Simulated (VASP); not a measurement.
# SmCo5: single point with PBE

SmCo5:

```
CELL_PARAMETERS angstrom
5.00200 0.00000 0.00000
-2.50100 4.33186 0.00000
0.00000 0.00000 3.96400
ATOMIC_POSITIONS crystal
Sm 0.00000 0.00000 0.00000
Co 0.00000 0.50000 0.50000
Co 0.50000 0.50000 0.50000
Co 0.50000 0.00000 0.50000
Co 0.66667 0.33333 0.00000
Co 0.33333 0.66667 0.00000
```

```json
{"Program": "VASP 6.6.1", "Task": "single point", "Functional": "PBE", "Potentials or basis": "VASP PAW PBE potentials, release 64 (Sm, Co)", "Cutoff": "520 eV", "k mesh": "6 × 6 × 7", "Occupations": "gaussian, width 0.014 eV", "Spin": "collinear spin, ferromagnetic start", "Starting moments": "[5.0, 2.0, 2.0, 2.0, 2.0, 2.0] μB", "Further INCAR settings": "ALGO = Normal; EDIFF = 1e-07; NBANDS = 44"}
```

```
Pressure                                              : -1.0 GPa
Band gap on the k mesh                                : none (metal or under the smearing width)
Net moment                                            : 13.05 μB per cell
Site moments                                          : Sm +5.11; Co +1.58, +1.59 μB
Valence electrons inside the program's atomic spheres : Sm 13.60; Co 8.18, 8.19
```

Stress tensor (GPa, compression positive):
```
-0.49  0.00  0.00
 0.00 -0.49  0.00
 0.00  0.00 -2.02
```

Levels at points of the mesh, in eV from the Fermi level:
Spin up:
```csv
k point,band 33,band 34,band 35,band 36,band 37,band 38,band 39,band 40,band 41,band 42
"(0.00, 0.00, 0.00)",-0.32,-0.32,-0.13,-0.13,-0.02,1.14,1.14,1.15,1.97,2.11
"(0.50, 0.00, 0.00)",-0.44,-0.33,-0.27,-0.05,0.02,0.05,0.14,1.45,2.13,2.69
```
Spin down:
```
           k point  band 22  band 23  band 24  band 25  band 26  band 27
(0.00, 0.00, 0.00)    -0.22     0.06     0.06     0.19     0.19     0.25
(0.50, 0.00, 0.00)    -0.19     0.00     0.01     0.02     0.05     0.06
```

It took 25 min on 1 thread of Intel(R) Xeon(R) Platinum 8488C (Sapphire Rapids), with other jobs on the host, peak memory 0.37 GiB.

Caveat: the magnetic or orbital state may not be the lowest; spin-orbit coupling is left out, which moves the levels of the heavy elements; without U or exact exchange the f levels are misplaced, which can shift volumes. The state reached can hang on the start; a lower one may exist.
